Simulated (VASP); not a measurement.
# MnBr2 (P-3m1) in VASP: a series of runs

Runs on MnBr2. Level: PBEsol. Tasks: single point.

Everything below comes from runs of VASP 6.6.1. Logs are shortened: lines on timing, memory, paths and dates and some standing lists are left out, and cuts for length are marked.

## 1. The cell of the first run

Symmetry: P-3m1, No. 164, trigonal system. Conventional cell: a = 3.820 Å, b = 3.820 Å, c = 6.190 Å, α = 90.00°, β = 90.00°, γ = 120.00°. Mn (site symmetry -3m) has 6 Br at 2.69 Å within 3.6 Å. Within 3.6 Å of Br (site symmetry 3m) lie 3 Mn at 2.69 Å.

## 2. Single point, PBEsol, collinear spin, ferromagnetic start

INCAR

```
ALGO = Normal
EDIFF = 1E-6
ENCUT = 520
GGA = PS
ISIF = 2
ISMEAR = -1
ISPIN = 2
LASPH = T
LCHARG = F
LMAXMIX = 4
LORBIT = 11
LREAL = F
LWAVE = F
MAGMOM = 6.5 0 0
NBANDS = 24
NELM = 150
NUPDOWN = 6.5
PREC = Accurate
SIGMA = 0.03
```

KPOINTS

```
k-points
0
Gamma
  8 8 4
```

POSCAR

```
MnBr2
1.0
    3.8200000000      0.0000000000      0.0000000000
   -1.9100000000      3.3082170425      0.0000000000
    0.0000000000      0.0000000000      6.1900000000
Mn Br
1 2
Direct
    0.0000000000      0.0000000000      0.0000000000
    0.3333333333      0.6666666667      0.2500000000
    0.6666666667      0.3333333333      0.7500000000
```

Potentials or basis: VASP PAW PBE potentials, release 64 (Mn_pv, Br).

Run with:

```
$ cat potpaw_PBE.64/Mn_pv/POTCAR potpaw_PBE.64/Br/POTCAR > POTCAR
$ mpirun -np 1 vasp_std > vasp.out
```

OUTCAR:

```text
EDIFF = 1E-6
   ENCUT = 520
   GGA = PS
   ISIF = 2
   ISMEAR = -1
   ISPIN = 2
   LASPH = T
   LORBIT = 11
   LREAL = F
   NELM = 150
   NUPDOWN = 6.5
   PREC = Accurate

 ion  position               nearest neighbor table
   1  0.000  0.000  0.000-   2 2.69   3 2.69   3 2.69   2 2.69   3 2.69   2 2.69
   2  0.333  0.667  0.250-   1 2.69   1 2.69   1 2.69
   3  0.667  0.333  0.750-   1 2.69   1 2.69   1 2.69

  LATTYP: Found a hexagonal cell.
 ALAT       =     3.8200000000
 C/A-ratio  =     1.6204188482

  Lattice vectors:

 A1 = (   3.8200000000,   0.0000000000,   0.0000000000)
 A2 = (  -1.9100000000,   3.3082170425,   0.0000000000)
 A3 = (   0.0000000000,   0.0000000000,   6.1900000000)

Analysis of symmetry for initial positions (statically):
=====================================================================
 Subroutine PRICEL returns:
 Original cell was already a primitive cell.

 Routine SETGRP: Setting up the symmetry group for a
 hexagonal supercell.

 Subroutine GETGRP returns: Found 12 space group operations
 (whereof 12 operations were pure point group operations)
 out of a pool of 24 trial point group operations.

The static configuration has the point symmetry D_3d.

Analysis of symmetry for dynamics (positions and initial velocities):
=====================================================================
 Subroutine PRICEL returns:
 Original cell was already a primitive cell.

 Routine SETGRP: Setting up the symmetry group for a
 hexagonal supercell.

 Subroutine GETGRP returns: Found 12 space group operations
 (whereof 12 operations were pure point group operations)
 out of a pool of 24 trial point group operations.

The dynamic configuration has the point symmetry D_3d.

Analysis of structural, dynamic, and magnetic symmetry:
=====================================================================
 Subroutine PRICEL returns:
 Original cell was already a primitive cell.

 Routine SETGRP: Setting up the symmetry group for a
 hexagonal supercell.

 Subroutine GETGRP returns: Found 12 space group operations
 (whereof 12 operations were pure point group operations)
 out of a pool of 24 trial point group operations.

The overall configuration has the point symmetry D_3d.

 Subroutine INISYM returns: Found 12 space group operations
 (whereof 12 operations are pure point group operations),
 and found     1 'primitive' translations

----------------------------------------------------------------------------------------

                                     Primitive cell

  volume of cell :      78.2254

  direct lattice vectors                    reciprocal lattice vectors
     3.820000000  0.000000000  0.000000000     0.261780105  0.151138814  0.000000000
    -1.910000000  3.308217042  0.000000000     0.000000000  0.302277628  0.000000000
     0.000000000  0.000000000  6.190000000     0.000000000  0.000000000  0.161550889

  length of vectors
     3.820000000  3.820000000  6.190000000     0.302277628  0.302277628  0.161550889

  position of ions in fractional coordinates (direct lattice)
     0.000000000  0.000000000  0.000000000
     0.333333333  0.666666667  0.250000000
     0.666666667  0.333333333  0.750000000

  ion indices of the primitive-cell ions
   primitive index   ion index
                 1           1
                 2           2
                 3           3

----------------------------------------------------------------------------------------

 KPOINTS: k-points

Automatic generation of k-mesh.
 Grid dimensions read from file:
 generate k-points for:    8    8    4

 Generating k-lattice:

  Cartesian coordinates                     Fractional coordinates (reciprocal lattice)
     0.032722513  0.018892352  0.000000000     0.125000000 -0.000000000  0.000000000
     0.000000000  0.037784703  0.000000000     0.000000000  0.125000000  0.000000000
     0.000000000  0.000000000  0.040387722     0.000000000  0.000000000  0.250000000

  Length of vectors
     0.037784703  0.037784703  0.040387722

  Shift w.r.t. Gamma in fractional coordinates (k-lattice)
     0.000000000  0.000000000  0.000000000

 Subroutine IBZKPT returns following result:
 ===========================================

 Found     35 irreducible k-points:

 Following reciprocal coordinates:
            Coordinates               Weight
  0.000000  0.000000  0.000000      1.000000
  0.125000  0.000000  0.000000      6.000000
  0.250000  0.000000  0.000000      6.000000
  0.375000 -0.000000  0.000000      6.000000
  0.500000  0.000000  0.000000      3.000000
  0.125000  0.125000  0.000000      6.000000
[... 16 lines left out ...]
 -0.125000  0.500000  0.250000     12.000000
  0.250000  0.250000  0.250000     12.000000
 [... further k-points ...]
   k-points           NKPTS =     35   k-points in BZ     NKDIM =     35   number of bands    NBANDS=     24
   number of dos      NEDOS =    301   number of ions     NIONS =      3
   total plane-waves  NPLWV =  37632
   dimension x,y,z NGX =    28 NGY =   28 NGZ =   48
   dimension x,y,z NGXF=    56 NGYF=   56 NGZF=   96
   ions per type =               1   2
   NGX,Y,Z   is equivalent  to a cutoff of  12.19, 12.19, 12.89 a.u.
   NGXF,Y,Z  is equivalent  to a cutoff of  24.37, 24.37, 25.78 a.u.
 SYSTEM =  unknown system
   PREC   = accura    normal or accurate (medium, high low for compatibility)
   ISTART =      0    job   : 0-new  1-cont  2-samecut
   ICHARG =      2    charge: 1-file 2-atom 10-const
   ISPIN  =      2    spin polarized calculation?
   LNONCOLLINEAR =      F non collinear calculations
   LSORBIT =      F    spin-orbit coupling
   LASPH  =      T    aspherical Exc in radial PAW
   ENCUT  =  520.0 eV  38.22 Ry    6.18 a.u.   7.10  7.10 11.51*2*pi/ulx,y,z
   NELM   =    150;   NELMIN=  2; NELMDL= -5     # of ELM steps
   EDIFF  = 0.1E-05   stopping-criterion for ELM
   LREAL  =      F    real-space projection
   EDIFFG = 0.1E-04   stopping-criterion for IOM
   NSW    =      0    number of steps for IOM
   IBRION =     -1    ionic relax: 0-MD 1-quasi-New 2-CG
   NFREE  =      0    steps in history (QN), initial steepest desc. (CG)
   ISIF   =      2    stress and relaxation
   ISYM   =      2    0-nonsym 1-usesym 2-fastsym
   POTIM  = 0.5000    time-step for ionic-motion
   TEBEG  =    0.0;   TEEND  =   0.0 temperature during run
   PSTRESS=    0.0 pullay stress
   NELECT =      27.0000    total number of electrons
   NUPDOWN=       6.5000    fix difference up-down
   EMIN   =  10.00;   EMAX   =-10.00  energy-range for DOS
   EFERMI =   0.00;   METHOD = LEGACY
   ISMEAR =    -1;   SIGMA  =   0.03  broadening in eV -4-tet -1-fermi 0-gaus
   EFERMI_NEDOS =   21; number of points for ismear=-14 and -15
   IALGO  =     38    algorithm
   IMIX   =      4    mixing-type and parameters
     AMIX     =   0.40;   BMIX     =  1.00
     AMIX_MAG =   1.60;   BMIX_MAG =  1.00
  volume/ion in A,a.u.               =      26.08       175.96
  Fermi-wavevector in a.u.,A,eV,Ry     =   1.148365  2.170096 17.942588  1.318743
  Thomas-Fermi vector in A             =   2.285041
   LORBIT       =     11    0 simple, 1 ext, 2 COOP (PROOUT), +10 PAW based schemes
   GGA     = PS    functional components
   LHFCALC =     F    Hartree Fock is set to
   AEXX    =    0.0000 exact exchange contribution
   IVDW    =     0    specifies the selected vdW correction
   LEPSILON=     F    determine dielectric tensor
   LRPA    =     F    only Hartree local field effects (RPA)
 spin polarized calculation
  energy-cutoff  :      520.00
  volume of cell :       78.23
 maximum number of plane-waves:      2128
   NGX = 15   NGY = 15   NGZ = 23

 number of electron      27.0000012 magnetization       6.5000003

 Free energy of the ion-electron system (eV)
  ---------------------------------------------------
  ext. energy  EPLUGINS =         0.00000000
  ---------------------------------------------------
  free energy    TOTEN  =       -11.15782175 eV

  energy without entropy =      -11.15063691  energy(sigma->0) =      -11.15422933

 E-fermi :   0.1515     XC(G=0):  -9.2104

 val. band max:        6.4487167830   @ k =   0.3750   0.2500   0.2500
 cond. band min:       0.1836820879   @ k =   0.2500   0.1250   0.2500
 fundamental gap:     -6.2650346951
 Fermi energy:         6.4495107737

 spin component 1

 k-point     1 :       0.0000    0.0000    0.0000
  band No.  band energies     occupation
      1     -47.3967      1.00000
      2     -47.3932      1.00000
      3     -47.3932      1.00000
      4     -13.5615      1.00000
      5     -12.8886      1.00000
      6      -3.3797      1.00000
[... 16 lines left out ...]
     23      12.5863      0.00000
     24      12.5863      0.00000
[... 598 lines left out ...]
      2     -47.3962      1.00000
      3     -47.3949      1.00000
      4     -12.9203      1.00000
      5     -12.7831      1.00000
      6      -2.8653      1.00000
[... 16 lines left out ...]
     23      11.5508      0.00000
     24      13.1921      0.00000

 [... further k-points ...]

 spin component 2

 k-point     1 :       0.0000    0.0000    0.0000
  band No.  band energies     occupation
      1     -42.6128      1.00000
      2     -42.6128      1.00000
      3     -42.6096      1.00000
      4     -13.0154      1.00000
      5     -12.3710      1.00000
      6      -2.5270      1.00000
[... 16 lines left out ...]
     23      13.5774      0.00000
     24      13.5774      0.00000
[... 598 lines left out ...]
      2     -42.6151      1.00000
      3     -42.6087      1.00000
      4     -12.3956      1.00000
      5     -12.2590      1.00000
      6      -2.0285      1.00000
[... 16 lines left out ...]
     23      12.2694      0.00000
     24      14.1022      0.00000

 [... further k-points ...]

------------------------ aborting loop because EDIFF is reached ----------------------------------------

  FORCE on cell =-STRESS in cart. coord.  units (eV):
  Direction    XX          YY          ZZ          XY          YZ          ZX
  --------------------------------------------------------------------------------------
  -------------------------------------------------------------------------------------
  Total        3.4157379      3.4157379      2.9516361     -0.0000000      0.0000000      0.0000000
  in kB       69.9595671     69.9595671     60.4540489     -0.0000000      0.0000000      0.0000000
  external PRESSURE =      66.7910610 kB  Pullay stress =       0.0000000 kB

 VOLUME and BASIS-vectors are now :
 -----------------------------------------------------------------------------
  energy-cutoff  :      520.00
  volume of cell :       78.23
      direct lattice vectors                 reciprocal lattice vectors
     3.820000000  0.000000000  0.000000000     0.261780105  0.151138814  0.000000000
    -1.910000000  3.308217042  0.000000000     0.000000000  0.302277628  0.000000000
     0.000000000  0.000000000  6.190000000     0.000000000  0.000000000  0.161550889

 POSITION                                       TOTAL-FORCE (eV/Angst)
 -----------------------------------------------------------------------------------
      0.00000      0.00000      0.00000         0.000000      0.000000      0.000000
     -0.00000      2.20548      1.54750        -0.000000      0.000000      1.010786
      1.91000      1.10274      4.64250         0.000000      0.000000     -1.010786
 -----------------------------------------------------------------------------------
    total drift:                               -0.000000     -0.000000     -0.000000

  FREE ENERGIE OF THE ION-ELECTRON SYSTEM (eV)
  ---------------------------------------------------
  free  energy   TOTEN  =       -11.1578217511 eV

  energy  without entropy=      -11.1506369147  energy(sigma->0) =      -11.15422933

 total charge

# of ion       s       p       d       tot
------------------------------------------
    1        0.376   6.133   4.838  11.347
    2        1.628   3.114   0.037   4.779
    3        1.628   3.114   0.037   4.779
--------------------------------------------------
tot          3.632  12.361   4.913  20.905

 magnetization (x)

# of ion       s       p       d       tot
------------------------------------------
    1        0.220   0.036   4.404   4.661
    2        0.034   0.383   0.027   0.444
    3        0.034   0.383   0.027   0.444
--------------------------------------------------
tot          0.288   0.802   4.458   5.548
```

Run time: 3.1 min. Hardware: 1 thread of Intel Xeon 8259CL, shared host; peak memory 0.27 GiB.

Results:

```yaml
Free_energy: -11.1578 eV
Pressure: 6.7 GPa
Largest_force: 1.011 eV/Å
Net_moment: 6.50 μB per cell
Site_moments: Mn +4.66; Br +0.44 μB
Valence_electrons_inside_the_program's_atomic_spheres: Mn 11.35; Br 4.78
```

Forces in eV/Å, atoms in the order of the input:
```
Mn   0.000  0.000  0.000
Br   0.000  0.000  1.011
Br   0.000  0.000 -1.011
```

Caveat: the cell stands under pressure; the PAW data sets were made with another functional, which shifts forces and pressure a little; this functional lacks dispersion, which binds the layers, so the pressure and a relaxed spacing across them are unreliable; the total moment is fixed, so each spin has its own Fermi level.

## 3. Single point, PBEsol, collinear spin, zero start

INCAR

```
SYSTEM = MnBr2
PREC = Accurate
ENCUT = 520
EDIFF = 1E-6
ISMEAR = -1
SIGMA = 0.03
LREAL = .FALSE.
LASPH = .TRUE.
NELM = 150
ALGO = Normal
ISIF = 2
LWAVE = .FALSE.
LCHARG = .FALSE.
ISPIN = 2
MAGMOM = 0 0 0
LORBIT = 11
NUPDOWN = 0.0
LMAXMIX = 4
GGA = PS
NBANDS = 24
```

KPOINTS

```
regular mesh
0
G
  8 8 4
  0 0 0
```

POSCAR is that of step 2.

Potentials or basis: VASP PAW PBE potentials, release 64 (Mn_pv, Br).

Run with:

```
$ cat potpaw_PBE.64/Mn_pv/POTCAR potpaw_PBE.64/Br/POTCAR > POTCAR
$ mpirun -np 1 vasp_std > vasp.out
```

OUTCAR:

```text
SYSTEM = MnBr2
   PREC = Accurate
   ENCUT = 520
   EDIFF = 1E-6
   ISMEAR = -1
   LREAL = .FALSE.
   LASPH = .TRUE.
   NELM = 150
   ISIF = 2
   ISPIN = 2
   LORBIT = 11
   NUPDOWN = 0.0
   GGA = PS

 ion  position               nearest neighbor table
   1  0.000  0.000  0.000-   2 2.69   3 2.69   3 2.69   2 2.69   3 2.69   2 2.69
   2  0.333  0.667  0.250-   1 2.69   1 2.69   1 2.69
   3  0.667  0.333  0.750-   1 2.69   1 2.69   1 2.69

  LATTYP: Found a hexagonal cell.
 ALAT       =     3.8200000000
 C/A-ratio  =     1.6204188482

  Lattice vectors:

 A1 = (   3.8200000000,   0.0000000000,   0.0000000000)
 A2 = (  -1.9100000000,   3.3082170425,   0.0000000000)
 A3 = (   0.0000000000,   0.0000000000,   6.1900000000)

Analysis of symmetry for initial positions (statically):
=====================================================================
 Subroutine PRICEL returns:
 Original cell was already a primitive cell.

[... 1494 lines left out ...]

 [... further k-points ...]

------------------------ aborting loop because EDIFF is reached ----------------------------------------

  FORCE on cell =-STRESS in cart. coord.  units (eV):
  Direction    XX          YY          ZZ          XY          YZ          ZX
  --------------------------------------------------------------------------------------
  -------------------------------------------------------------------------------------
  Total       -5.6536853     -5.6536853     -5.3221270      0.0000000      0.0000000      0.0000000
  in kB     -115.7961731   -115.7961731   -109.0053498      0.0000000      0.0000000      0.0000000
  external PRESSURE =    -113.5325653 kB  Pullay stress =       0.0000000 kB

 VOLUME and BASIS-vectors are now :
 -----------------------------------------------------------------------------
  energy-cutoff  :      520.00
  volume of cell :       78.23
      direct lattice vectors                 reciprocal lattice vectors
     3.820000000  0.000000000  0.000000000     0.261780105  0.151138814  0.000000000
    -1.910000000  3.308217042  0.000000000     0.000000000  0.302277628  0.000000000
     0.000000000  0.000000000  6.190000000     0.000000000  0.000000000  0.161550889

 POSITION                                       TOTAL-FORCE (eV/Angst)
 -----------------------------------------------------------------------------------
      0.00000      0.00000      0.00000         0.000000      0.000000      0.000000
     -0.00000      2.20548      1.54750        -0.000000      0.000000     -1.771038
      1.91000      1.10274      4.64250         0.000000     -0.000000      1.771038
 -----------------------------------------------------------------------------------
    total drift:                               -0.000000     -0.000000     -0.000000

  FREE ENERGIE OF THE ION-ELECTRON SYSTEM (eV)
  ---------------------------------------------------
  free  energy   TOTEN  =       -12.8354511646 eV

  energy  without entropy=      -12.7876144006  energy(sigma->0) =      -12.81153278

 total charge

# of ion       s       p       d       tot
------------------------------------------
    1        0.183   6.125   5.081  11.388
    2        1.606   3.145   0.024   4.775
    3        1.606   3.145   0.024   4.775
--------------------------------------------------
tot          3.394  12.416   5.128  20.938

 magnetization (x)

# of ion       s       p       d       tot
------------------------------------------
    1        0.000   0.000   0.000   0.000
    2       -0.000  -0.000   0.000  -0.000
    3       -0.000  -0.000   0.000  -0.000
--------------------------------------------------
tot         -0.000  -0.000   0.000  -0.000
```

OSZICAR:

```text
N       E                     dE             d eps       ncg     rms          rms(c)
DAV:   1     0.207043071511E+03    0.20704E+03   -0.13619E+04  3624   0.103E+03
DAV:   2     0.836960822930E+00   -0.20621E+03   -0.19574E+03  3688   0.272E+02
DAV:   3    -0.137901759873E+02   -0.14627E+02   -0.14462E+02  4208   0.762E+01
DAV:   4    -0.139797284666E+02   -0.18955E+00   -0.18949E+00  3584   0.950E+00
DAV:   5    -0.139818717509E+02   -0.21433E-02   -0.21432E-02  4312   0.108E+00    0.104E+01
DAV:   6    -0.143521675620E+02   -0.37030E+00   -0.22104E+01  3888   0.293E+01    0.136E+01
DAV:   7    -0.129265713531E+02    0.14256E+01   -0.15867E+01  3904   0.273E+01    0.424E+00
DAV:   8    -0.128465821834E+02    0.79989E-01   -0.62891E-01  3928   0.475E+00    0.172E+00
DAV:   9    -0.128385815763E+02    0.80006E-02   -0.12398E-01  3984   0.107E+00    0.706E-01
DAV:  10    -0.128356327511E+02    0.29488E-02   -0.12830E-02  4040   0.622E-01    0.157E-01
DAV:  11    -0.128354173188E+02    0.21543E-03   -0.16337E-03  4160   0.255E-01    0.387E-02
DAV:  12    -0.128354470262E+02   -0.29707E-04   -0.10535E-04  3584   0.639E-02    0.212E-02
DAV:  13    -0.128354540116E+02   -0.69853E-05   -0.32451E-05  3872   0.205E-02    0.193E-02
DAV:  14    -0.128354571065E+02   -0.30949E-05   -0.45921E-06  2624   0.869E-03    0.229E-02
DAV:  15    -0.128354470385E+02    0.10068E-04   -0.69934E-05  3568   0.276E-02    0.944E-03
DAV:  16    -0.128354506709E+02   -0.36323E-05   -0.15144E-06  2712   0.821E-03    0.641E-03
DAV:  17    -0.128354511646E+02   -0.49371E-06   -0.63812E-07  2440   0.668E-03
   1 F= -.12835451E+02 E0= -.12811533E+02  d E =-.478368E-01  mag=     0.0000
```

It took 54 s on 1 thread of Intel Xeon 6975P-C (Granite Rapids), shared host; peak memory 0.27 GiB.

Results:

```yaml
Free_energy: -12.8355 eV
Pressure: -11.4 GPa
Largest_force: 1.771 eV/Å
Net_moment: 0.00 μB per cell
Valence_electrons_inside_the_program's_atomic_spheres: Mn 11.39; Br 4.78
```

Forces on the atoms (eV/Å):
```
Mn   0.000  0.000  0.000
Br   0.000  0.000 -1.771
Br   0.000  0.000  1.771
```

Caveat: the cell stands under tension; the PAW data sets were made with another functional, which shifts forces and pressure a little; this functional lacks dispersion, which binds the layers, so the pressure and a relaxed spacing across them are unreliable; the total moment is fixed, so each spin has its own Fermi level.

[end of part 1 of 2]
